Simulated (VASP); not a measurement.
As2Ru (Anduoite), 6 atoms in the cell. Symmetry: Pnnm, No. 58, orthorhombic system. Conventional cell: a = 5.428 Å, b = 6.183 Å, c = 2.969 Å, α = 90.00°, β = 90.00°, γ = 90.00°. As (site symmetry m) is surrounded by 3 Ru at 2.45 to 2.47 Å and 1 As at 2.48 Å. Ru (site symmetry 2/m) has 6 As at 2.45 to 2.47 Å as nearest neighbours. 

```yaml
Program: VASP 6.6.1
Task: relaxation of cell and atoms
Functional: r2SCAN
Potentials_or_basis: VASP PAW PBE potentials, release 64 (As, Ru_pv)
Cutoff: 600 eV
k_mesh: 6 × 6 × 10
Occupations: gaussian, width 0.03 eV
Spin: no spin polarisation
Further_INCAR_settings: ALGO = Normal; EDIFF = 1e-06; IBRION = 2; EDIFFG = -0.01; NSW = 90; ISIF = 3
```

Potentials or basis: VASP PAW PBE potentials, release 64 (As, Ru_pv).

Run with:

```sh
$ cat potpaw_PBE.64/As/POTCAR potpaw_PBE.64/Ru_pv/POTCAR > POTCAR
$ mpirun -np 2 vasp_std > vasp.out
```

Hardware: 2 MPI ranks on Intel(R) Xeon(R) Platinum 8259CL CPU @ 2.50GHz (Skylake/Cascade Lake) (shared host).

How long does it take, and how much memory?

It took 38 min on 2 MPI ranks on Intel(R) Xeon(R) Platinum 8259CL CPU @ 2.50GHz (Skylake/Cascade Lake), on a shared host, peak memory 0.45 GiB a rank. Counts: scf iterations 83, k points 96, ion steps 11.
